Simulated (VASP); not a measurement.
# TiTc (R-3m) in VASP: further runs

Runs on TiTc. Level: PBEsol. Tasks: single point.

All numbers are computed with VASP 6.6.1; they aren't measurements. Logs are shortened: lines on timing, memory, paths and dates and some standing lists are left out, and cuts for length are marked.

## Step 1: The cell of the first run

It takes space group R-3m (No. 166, trigonal). Conventional cell: a = 4.376 Å, b = 4.376 Å, c = 5.441 Å, α = 90.00°, β = 90.00°, γ = 120.00°. Ti (site symmetry -3m) has 8 Tc at 2.68 to 2.72 Å and 6 Ti at 3.11 Å within 3.5 Å. Within 3.5 Å of Tc (site symmetry -3m) lie 8 Ti at 2.68 to 2.72 Å and 6 Tc at 3.11 Å.

## Step 2: Single point, PBEsol (equal xy, yz and zx shear strains of +1 %)

INCAR

```
ALGO = Normal ; EDIFF = 1E-7
ENCUT = 520 ; GGA = PS
ISIF = 2 ; ISMEAR = -1
LASPH = T ; LCHARG = F
LREAL = F ; LWAVE = F
NBANDS = 20 ; NELM = 60
PREC = Accurate ; SIGMA = 0.08
```

KPOINTS

```
k-points
0
Gamma
  12 12 12
```

POSCAR

```
TiTc
1.0
    3.1100000000      0.0155500000      0.0155500000
    0.0155500000      3.1100000000      0.0155500000
    0.0155500000      0.0155500000      3.1100000000
Ti Tc
1 1
Direct
    0.5000000000      0.5000000000      0.5000000000
    0.0000000000      0.0000000000      0.0000000000
```

Potentials or basis: VASP PAW PBE potentials, release 64 (Ti_sv, Tc_pv).

Command:

```bash
> cat potpaw_PBE.64/Ti_sv/POTCAR potpaw_PBE.64/Tc_pv/POTCAR > POTCAR
> mpirun -np 1 vasp_std > vasp.out
```

OUTCAR:

```text
EDIFF = 1E-7
   ENCUT = 520
   GGA = PS
   ISIF = 2
   ISMEAR = -1
   LASPH = T
   LREAL = F
   NELM = 60
   PREC = Accurate

 ion  position               nearest neighbor table
   1  0.500  0.500  0.500-   2 2.68   2 2.68   2 2.68   2 2.68   2 2.68   2 2.68   2 2.72   2 2.72

   2  0.000  0.000  0.000-   1 2.68   1 2.68   1 2.68   1 2.68   1 2.68   1 2.68   1 2.72   1 2.72

  LATTYP: Found a trigonal (rhomboedric) cell.
 ALAT       =     3.1100777490
 COS(alpha) =     0.0100244988

  Lattice vectors:

 A1 = (   3.1100000000,   0.0155500000,   0.0155500000)
 A2 = (   0.0155500000,   3.1100000000,   0.0155500000)
 A3 = (   0.0155500000,   0.0155500000,   3.1100000000)

Analysis of symmetry for initial positions (statically):
=====================================================================
 Subroutine PRICEL returns:
 Original cell was already a primitive cell.

 Routine SETGRP: Setting up the symmetry group for a
 trigonal (rhombohedral) supercell.

 Subroutine GETGRP returns: Found 12 space group operations
 (whereof 12 operations were pure point group operations)
 out of a pool of 12 trial point group operations.

The static configuration has the point symmetry D_3d.

Analysis of symmetry for dynamics (positions and initial velocities):
=====================================================================
 Subroutine PRICEL returns:
 Original cell was already a primitive cell.

 Routine SETGRP: Setting up the symmetry group for a
 trigonal (rhombohedral) supercell.

 Subroutine GETGRP returns: Found 12 space group operations
 (whereof 12 operations were pure point group operations)
 out of a pool of 12 trial point group operations.

The dynamic configuration has the point symmetry D_3d.

 Subroutine INISYM returns: Found 12 space group operations
 (whereof 12 operations are pure point group operations),
 and found     1 'primitive' translations

----------------------------------------------------------------------------------------

                                     Primitive cell

  volume of cell :      30.0780

  direct lattice vectors                    reciprocal lattice vectors
     3.110000000  0.015550000  0.015550000     0.321559406 -0.001599798 -0.001599798
     0.015550000  3.110000000  0.015550000    -0.001599798  0.321559406 -0.001599798
     0.015550000  0.015550000  3.110000000    -0.001599798 -0.001599798  0.321559406

[... 78 lines left out ...]
   LNONCOLLINEAR =      F non collinear calculations
   LSORBIT =      F    spin-orbit coupling
   LASPH  =      T    aspherical Exc in radial PAW
   ENCUT  =  520.0 eV  38.22 Ry    6.18 a.u.   5.78  5.78  5.78*2*pi/ulx,y,z
   NELM   =     60;   NELMIN=  2; NELMDL= -5     # of ELM steps
   EDIFF  = 0.1E-06   stopping-criterion for ELM
   LREAL  =      F    real-space projection
   EDIFFG = 0.1E-05   stopping-criterion for IOM
   NSW    =      0    number of steps for IOM
   IBRION =     -1    ionic relax: 0-MD 1-quasi-New 2-CG
   NFREE  =      0    steps in history (QN), initial steepest desc. (CG)
   ISIF   =      2    stress and relaxation
   ISYM   =      2    0-nonsym 1-usesym 2-fastsym
   POTIM  = 0.5000    time-step for ionic-motion
   TEBEG  =    0.0;   TEEND  =   0.0 temperature during run
   PSTRESS=    0.0 pullay stress
   NELECT =      25.0000    total number of electrons
   NUPDOWN=      -1.0000    fix difference up-down
   EMIN   =  10.00;   EMAX   =-10.00  energy-range for DOS
   EFERMI =   0.00;   METHOD = LEGACY
   ISMEAR =    -1;   SIGMA  =   0.08  broadening in eV -4-tet -1-fermi 0-gaus
   EFERMI_NEDOS =   21; number of points for ismear=-14 and -15
   IALGO  =     38    algorithm
   IMIX   =      4    mixing-type and parameters
     AMIX     =   0.40;   BMIX     =  1.00
     AMIX_MAG =   1.60;   BMIX_MAG =  1.00
  volume/ion in A,a.u.               =      15.04       101.49
  Fermi-wavevector in a.u.,A,eV,Ry     =   1.539236  2.908735 32.235577  2.369248
  Thomas-Fermi vector in A             =   2.645492
   LORBIT       =      0    0 simple, 1 ext, 2 COOP (PROOUT), +10 PAW based schemes
   GGA     = PS    functional components
   LHFCALC =     F    Hartree Fock is set to
   AEXX    =    0.0000 exact exchange contribution
   IVDW    =     0    specifies the selected vdW correction
   LEPSILON=     F    determine dielectric tensor
   LRPA    =     F    only Hartree local field effects (RPA)
 non-spin polarized calculation
  energy-cutoff  :      520.00
  volume of cell :       30.08
 maximum number of plane-waves:       840
   NGX = 11   NGY = 11   NGZ = 11

 number of electron      24.9999996 magnetization

 Free energy of the ion-electron system (eV)
  ---------------------------------------------------
  ext. energy  EPLUGINS =         0.00000000
  ---------------------------------------------------
  free energy    TOTEN  =       -20.56402259 eV

  energy without entropy =      -20.52983988  energy(sigma->0) =      -20.54693124

 E-fermi :  10.3559     XC(G=0): -13.0018

 val. band max:       10.3549717662   @ k =  -0.0833   0.5000   0.0833
 cond. band min:      10.3674626523   @ k =   0.5000   0.0833   0.0833
 fundamental gap:      0.0124908862
 Fermi energy:        10.3559308310

 k-point     1 :       0.0000    0.0000    0.0000
  band No.  band energies     occupation
      1     -45.7196      2.00000
      2     -27.6903      2.00000
      3     -27.6903      2.00000
      4     -27.6838      2.00000
      5     -21.9563      2.00000
      6     -21.9525      2.00000
[... 541 lines left out ...]
     19      15.2507      0.00000
     20      23.4968      0.00000

 [... further k-points ...]

------------------------ aborting loop because EDIFF is reached ----------------------------------------

  FORCE on cell =-STRESS in cart. coord.  units (eV):
  Direction    XX          YY          ZZ          XY          YZ          ZX
  --------------------------------------------------------------------------------------
  -------------------------------------------------------------------------------------
  Total       -1.5638483     -1.5638483     -1.5638483     -0.0963239     -0.0963239     -0.0963239
  in kB      -83.3022068    -83.3022068    -83.3022068     -5.1309285     -5.1309285     -5.1309285
  external PRESSURE =     -83.3022068 kB  Pullay stress =       0.0000000 kB

 VOLUME and BASIS-vectors are now :
 -----------------------------------------------------------------------------
  energy-cutoff  :      520.00
  volume of cell :       30.08
      direct lattice vectors                 reciprocal lattice vectors
     3.110000000  0.015550000  0.015550000     0.321559406 -0.001599798 -0.001599798
     0.015550000  3.110000000  0.015550000    -0.001599798  0.321559406 -0.001599798
     0.015550000  0.015550000  3.110000000    -0.001599798 -0.001599798  0.321559406

 POSITION                                       TOTAL-FORCE (eV/Angst)
 -----------------------------------------------------------------------------------
      1.57055      1.57055      1.57055        -0.000000      0.000000      0.000000
      0.00000      0.00000      0.00000         0.000000     -0.000000      0.000000
 -----------------------------------------------------------------------------------
    total drift:                                0.000000      0.000000     -0.000000

  FREE ENERGIE OF THE ION-ELECTRON SYSTEM (eV)
  ---------------------------------------------------
  free  energy   TOTEN  =       -20.5640225912 eV

  energy  without entropy=      -20.5298398826  energy(sigma->0) =      -20.54693124
```

Run time: 46 s. Hardware: 1 thread of Intel Xeon 8481C, shared host; peak memory 0.23 GiB.

What came out:

```
Free energy            : -20.5640 eV
Pressure               : -8.3 GPa
Band gap on the k mesh : zero (an odd number of electrons rules out a gap without spin polarisation)
```

Levels at points of the mesh, in eV from the Fermi level:
| k point | band 11 | band 12 | band 13 | band 14 | band 15 | band 16 |
| --- | --- | --- | --- | --- | --- | --- |
| (0.00, 0.00, 0.00) | -0.30 | -0.30 | -0.12 | 2.54 | 2.54 | 4.11 |
| (0.50, 0.00, 0.00) | -0.43 | -0.42 | -0.18 | 0.97 | 1.40 | 1.41 |
| (0.50, 0.50, 0.00) | -1.94 | 1.86 | 2.02 | 2.11 | 2.18 | 2.80 |
| (0.50, 0.50, 0.50) | -0.63 | -0.53 | -0.53 | 2.21 | 2.21 | 3.60 |

Caveat: the cell differs from its parent crystal (equal xy, yz and zx shear strains of +1 %); the cell stands under tension; the PAW data sets were made with another functional, which shifts forces and pressure a little.

## Step 3: Single point, PBEsol (equal xy, yz and zx shear strains of +2 %)

INCAR

```
PREC = Accurate ; ENCUT = 520
EDIFF = 1E-6 ; ISMEAR = -1
SIGMA = 0.08 ; LREAL = F
LASPH = T ; NELM = 100
ALGO = Normal ; ISIF = 2
LWAVE = F ; LCHARG = T
GGA = PS ; LELF = T
LVHAR = T ; NBANDS = 20
```

KPOINTS

```
Automatic mesh
0
Gamma
  12 12 12
```

POSCAR

```
TiTc
1.0
    3.1100000000      0.0311000000      0.0311000000
    0.0311000000      3.1100000000      0.0311000000
    0.0311000000      0.0311000000      3.1100000000
Ti Tc
1 1
Direct
    0.5000000000      0.5000000000      0.5000000000
    0.0000000000      0.0000000000      0.0000000000
```

Potentials or basis: VASP PAW PBE potentials, release 64 (Ti_sv, Tc_pv).

Command:

```bash
> cat potpaw_PBE.64/Ti_sv/POTCAR potpaw_PBE.64/Tc_pv/POTCAR > POTCAR
> mpirun -np 1 vasp_std > vasp.out
```

OUTCAR:

```text
PREC = Accurate
   ENCUT = 520
   EDIFF = 1E-6
   ISMEAR = -1
   LREAL = F
   LASPH = T
   NELM = 100
   ISIF = 2
   GGA = PS

 ion  position               nearest neighbor table
   1  0.500  0.500  0.500-   2 2.68   2 2.68   2 2.68   2 2.68   2 2.68   2 2.68   2 2.75   2 2.75

   2  0.000  0.000  0.000-   1 2.68   1 2.68   1 2.68   1 2.68   1 2.68   1 2.68   1 2.75   1 2.75

  LATTYP: Found a trigonal (rhomboedric) cell.
 ALAT       =     3.1103109845
[... 741 lines left out ...]

------------------------ aborting loop because EDIFF is reached ----------------------------------------

  FORCE on cell =-STRESS in cart. coord.  units (eV):
  Direction    XX          YY          ZZ          XY          YZ          ZX
  --------------------------------------------------------------------------------------
  -------------------------------------------------------------------------------------
  Total       -1.5414805     -1.5414805     -1.5414805     -0.1800598     -0.1800598     -0.1800598
  in kB      -82.1290695    -82.1290695    -82.1290695     -9.5934667     -9.5934667     -9.5934667
  external PRESSURE =     -82.1290695 kB  Pullay stress =       0.0000000 kB

 VOLUME and BASIS-vectors are now :
 -----------------------------------------------------------------------------
  energy-cutoff  :      520.00
  volume of cell :       30.07
      direct lattice vectors                 reciprocal lattice vectors
     3.110000000  0.031100000  0.031100000     0.321607093 -0.003184229 -0.003184229
     0.031100000  3.110000000  0.031100000    -0.003184229  0.321607093 -0.003184229
     0.031100000  0.031100000  3.110000000    -0.003184229 -0.003184229  0.321607093

 POSITION                                       TOTAL-FORCE (eV/Angst)
 -----------------------------------------------------------------------------------
      1.58610      1.58610      1.58610         0.000000     -0.000000      0.000000
      0.00000      0.00000      0.00000        -0.000000      0.000000      0.000000
 -----------------------------------------------------------------------------------
    total drift:                                0.000000      0.000000     -0.000000

  FREE ENERGIE OF THE ION-ELECTRON SYSTEM (eV)
  ---------------------------------------------------
  free  energy   TOTEN  =       -20.5602204791 eV

  energy  without entropy=      -20.5255177700  energy(sigma->0) =      -20.54286912
```

stdout:

```text
POSCAR found type information on POSCAR TiTc
 POSCAR found :  2 types and       2 ions
 scaLAPACK will be used
 -----------------------------------------------------------------------------
|                                                                             |
|                                                                             |
|     You enforced a specific xc type in the INCAR file but a different       |
|     I HOPE YOU KNOW WHAT YOU ARE DOING!                                     |
|                                                                             |
 -----------------------------------------------------------------------------

 LDA part: xc-table for (Slater+PW92), standard interpolation
 POSCAR, INCAR and KPOINTS ok, starting setup
 FFT: planning ... GRIDC
 FFT: planning ... GRID_SOFT
 FFT: planning ... GRID
 WAVECAR not read
 entering main loop
```

It took 44 s on 1 thread of Intel Xeon 8481C, shared host; peak memory 0.23 GiB.

Results:

```
Free energy            : -20.5602 eV
Pressure               : -8.2 GPa
Band gap on the k mesh : zero (an odd number of electrons rules out a gap without spin polarisation)
```

Levels at points of the mesh, in eV from the Fermi level:
```tsv
k point	band 11	band 12	band 13	band 14	band 15	band 16
(0.00, 0.00, 0.00)	-0.37	-0.37	-0.01	2.55	2.55	3.97
(0.50, 0.00, 0.00)	-0.43	-0.42	-0.18	0.96	1.40	1.41
(0.50, 0.50, 0.00)	-1.93	1.77	2.10	2.10	2.17	2.80
(0.50, 0.50, 0.50)	-0.69	-0.51	-0.51	2.20	2.20	3.59
```

Caveat: the cell differs from its parent crystal (equal xy, yz and zx shear strains of +2 %); the cell stands under tension; the PAW data sets were made with another functional, which shifts forces and pressure a little.

The gap in the log of VASP goes by the Fermi energy; the results here count the filled bands.